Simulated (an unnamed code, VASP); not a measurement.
# Cross-check of BiAs between VASP and the unnamed code, part 3 of 3

Wanted: the spread between two codes on one cell, functional and k mesh. The cell is invented: As first built, before any earlier steps moved the atoms: it takes the AlAs structure with some of its atoms replaced by other elements, volume scaled by an estimate. It may not be a known or stable phase. The cell comes out of the VASP series on this material, whose earlier steps may have relaxed, scaled or displaced it; both programs get it as it stands.

VASP 6.6.1 and the unnamed code.

So far. Step 4 (Differences): The forces differ by 1.7 meV/Å r.m.s., which is 1.0 % of the r.m.s. force of 0.17 eV/Å (both taken over all components). Among the levels compared (up to four filled and three empty ones at each point), filled levels agree within 19 meV and empty ones within 19 meV.

**6. VASP: band structure, r2SCAN0**

Level of this step: r2SCAN0; plane waves and PAW (Bi_d, As); invented cell (VASP).

The same cell, functional, mesh and smearing now go to VASP, with its own data sets and cutoff.

Input file INCAR:

```
SYSTEM = BiAs
PREC = Accurate
ENCUT = 400
EDIFF = 1E-06
NELM = 100
ISMEAR = 0
SIGMA = 0.02
LREAL = .FALSE.
ALGO = Normal
LHFCALC = .TRUE.
AEXX = 0.25
METAGGA = R2SCAN
LASPH = .TRUE.
NBANDS = 26
PRECFOCK = Fast
HFRCUT = -1
LORBIT = 11
LWAVE = .FALSE.
LCHARG = .FALSE.
KPAR = 2
```

Input file POSCAR:

```
BiAs
1.0
    5.0716037739     -0.0000000910      0.0000000000
   -2.5358025406      4.3921383167      0.0000000000
    0.0000000000      0.0000000000      6.3422180812
Bi As
2 2
Direct
    0.3333333300      0.6666666700      0.9681709195
    0.6666666700      0.3333333300      0.4681709195
    0.3333333300      0.6666666700      0.4078290805
    0.6666666700      0.3333333300      0.9078290805
```

Input file KPOINTS:

```
Automatic mesh
0
Gamma
3 3 2
0 0 0
```

Input file KPOINTS_OPT:

```
Line mode
6
Line-mode
Reciprocal
  0.00000000   0.00000000   0.00000000 GAMMA
  0.50000000   0.00000000   0.00000000 M

  0.50000000   0.00000000   0.00000000 M
  0.33333333   0.33333333   0.00000000 K

  0.33333333   0.33333333   0.00000000 K
  0.00000000   0.00000000   0.00000000 GAMMA

  0.00000000   0.00000000   0.00000000 GAMMA
  0.00000000   0.00000000   0.50000000 A

  0.00000000   0.00000000   0.50000000 A
  0.50000000   0.00000000   0.50000000 L

  0.50000000   0.00000000   0.50000000 L
  0.33333333   0.33333333   0.50000000 H

  0.33333333   0.33333333   0.50000000 H
  0.00000000   0.00000000   0.50000000 A

  0.50000000   0.00000000   0.50000000 L
  0.50000000   0.00000000   0.00000000 M

  0.33333333   0.33333333   0.00000000 K
  0.33333333   0.33333333   0.50000000 H
```

PAW data sets: Bi_d and As (PBE family, release 64).

Command:

```sh
$ mpirun -np 4 vasp_std
```

Numbers of over 12 decimals in the logs are rounded to 6 here.

The log of the run:

```text
[banner, memory and clock lines left out]
running    4 mpi-ranks, on    1 nodes
[...]
|                                                                             |
|               ----> ADVICE to this user running VASP <----                  |
|                                                                             |
|     You enforced a specific xc type in the INCAR file but a different       |
|     [... a line on the potential file left out ...]
|     I HOPE YOU KNOW WHAT YOU ARE DOING!                                     |
|                                                                             |

 LDA part: xc-table for (None), standard interpolation
 found WAVECAR, reading the header
 POSCAR, INCAR and KPOINTS ok, starting setup
[...]
HFRCUT set to (new)   8.467375
 reading WAVECAR
 the WAVECAR file was read successfully
 initial charge from wavefunction
 entering main loop
       N       E                     dE             d eps       ncg     rms          rms(c)
[...]
1 F= -.11986009E+03 E0= -.11986009E+03  d E =-.453884E-32
 Start KPOINTS_OPT (optional k-point list driver)
k-point batch [1-6\54]
       N       E                     dE             ncg
DAV:   1    -0.341878445063E+03   -0.28866E+04      320
DAV:   2    -0.278777398981E+04   -0.24459E+04      334
DAV:   3    -0.305213568032E+04   -0.26436E+03      370
DAV:   4    -0.306486934963E+04   -0.12734E+02      388
DAV:   5    -0.306528719440E+04   -0.41784E+00      422
DAV:   6    -0.306529796083E+04   -0.10766E-01      436
DAV:   7    -0.306529815062E+04   -0.18979E-03      432
DAV:   8    -0.306529815418E+04   -0.35506E-05      384
DAV:   9    -0.306529815430E+04   -0.12934E-06      280
[...]
k-point batch [49-54\54]
       N       E                     dE             ncg
DAV:   1    -0.373918268963E+03   -0.60898E+04      320
DAV:   2    -0.278020520581E+04   -0.24063E+04      354
DAV:   3    -0.303333273627E+04   -0.25313E+03      380
DAV:   4    -0.304562199246E+04   -0.12289E+02      338
DAV:   5    -0.304608406906E+04   -0.46208E+00      426
DAV:   6    -0.304609725578E+04   -0.13187E-01      440
DAV:   7    -0.304609748997E+04   -0.23419E-03      442
DAV:   8    -0.304609749400E+04   -0.40291E-05      358
DAV:   9    -0.304609749414E+04   -0.14005E-06      272
```

From OUTCAR (step 6):

```text
 POSITION                                       TOTAL-FORCE (eV/Angst)
 -----------------------------------------------------------------------------------
     -0.00000      2.92809      6.14035         0.000000     -0.000000      0.429883
      2.53580      1.46405      2.96924         0.000000      0.000000      0.429883
     -0.00000      2.92809      2.58654        -0.000000     -0.000000     -0.429883
      2.53580      1.46405      5.75765        -0.000000     -0.000000     -0.429883
 -----------------------------------------------------------------------------------
    total drift:                                0.000016     -0.000001      0.006751

  FREE ENERGIE OF THE ION-ELECTRON SYSTEM (eV)
  ---------------------------------------------------
  free  energy   TOTEN  =      -119.8600901747 eV

  energy  without entropy=     -119.8600901747  energy(sigma->0) =     -119.86009017

[... 2 parts as in an earlier step ...]

[... 1 further part left out ...]
[key lines of the parts left out:]
E-fermi :   3.4688
```

**7. Differences**

What differs besides the data sets and the points named for the pairs above, as far as they apply: the cutoff is 500 eV in the unnamed code and 400 eV in VASP. Total energies have different zeros and are not compared.

Compared:

```
                     quantity  unnamed  VASP  difference
gap over the path points (eV)   0.693  0.730      -0.038
```

Forces (eV/Å; atoms numbered as in POSCAR):

```
atom       unnamed x, y, z          VASP x, y, z
 Bi1   0.000, 0.000, 0.437   0.000, 0.000, 0.430
 Bi2   0.000, 0.000, 0.437   0.000, 0.000, 0.430
 As3  0.000, 0.000, -0.437  0.000, 0.000, -0.430
 As4  0.000, 0.000, -0.437  0.000, 0.000, -0.430
```

Levels at points of the path, from each program's valence-band top (eV; 4 filled, then empty):

```
k (reciprocal lattice)                                 unnamed                                    VASP
     0.000 0.000 0.000  -4.30 -2.41 -2.38 -2.38 0.80 0.80 3.15  -4.26 -2.45 -2.38 -2.38 0.86 0.86 3.16
     0.400 0.000 0.000  -3.94 -3.10 -3.05 -1.15 2.04 2.92 3.99  -3.94 -3.09 -3.05 -1.14 2.07 2.96 4.01
     0.400 0.200 0.000   -4.39 -3.71 -1.78 0.00 1.47 3.09 3.26   -4.39 -3.68 -1.75 0.00 1.52 3.14 3.27
     0.200 0.200 0.000  -3.68 -3.37 -2.39 -0.60 0.86 2.86 3.06  -3.68 -3.35 -2.36 -0.59 0.91 2.90 3.09
     0.133 0.133 0.000  -3.17 -3.08 -2.91 -1.42 0.69 1.97 3.02  -3.14 -3.10 -2.89 -1.40 0.73 2.02 3.05
     0.000 0.000 0.100  -4.27 -2.45 -2.45 -2.23 0.84 0.84 3.06  -4.23 -2.44 -2.44 -2.24 0.90 0.90 3.08
     0.000 0.000 0.500  -3.50 -3.50 -2.78 -2.78 1.78 1.78 1.78  -3.47 -3.47 -2.81 -2.81 1.81 1.81 1.81
     0.400 0.000 0.500  -3.11 -3.11 -1.89 -1.89 1.39 1.39 3.19  -3.11 -3.11 -1.88 -1.88 1.45 1.45 3.24
     0.400 0.200 0.500  -2.60 -2.60 -1.04 -1.04 1.21 1.21 2.52  -2.60 -2.60 -1.03 -1.03 1.28 1.28 2.56
     0.200 0.200 0.500  -2.90 -2.90 -1.39 -1.39 1.16 1.16 2.32  -2.91 -2.91 -1.36 -1.36 1.21 1.21 2.39
```

The forces differ by 4.0 meV/Å r.m.s., which is 1.6 % of the r.m.s. force of 0.25 eV/Å (both taken over all components). Among the levels compared (up to four filled and three empty ones at each point), filled levels agree within 42 meV and empty ones within 65 meV.

**8. What came out**

- difference in gap over the path points (band structure, HSE06): -0.016 eV
- difference in gap over the path points (band structure, r2SCAN0): -0.038 eV
- r.m.s. force difference (band structure, r2SCAN0): 1.6 % of the r.m.s. force

**Reading.** The r.m.s. force difference is 1.6 % of the r.m.s. force (band structure, r2SCAN0), within the 3 % picked in this series as the mark of a large difference. How closely two codes agree says nothing of how well the functional describes the real material.

[Lines on the potential files, build, host, timing and source positions are cut from VASP's logs without a mark.]

[Logs are printed without paths, hosts, clocks, repeated set-up lines and the standing remarks that a program may print on its own settings, such as how far it seeks lower states.]

[Hosts, paths, dates, database ids (printed as entryN), source tags and the programs' standing remarks are cut or masked in the printed files.]
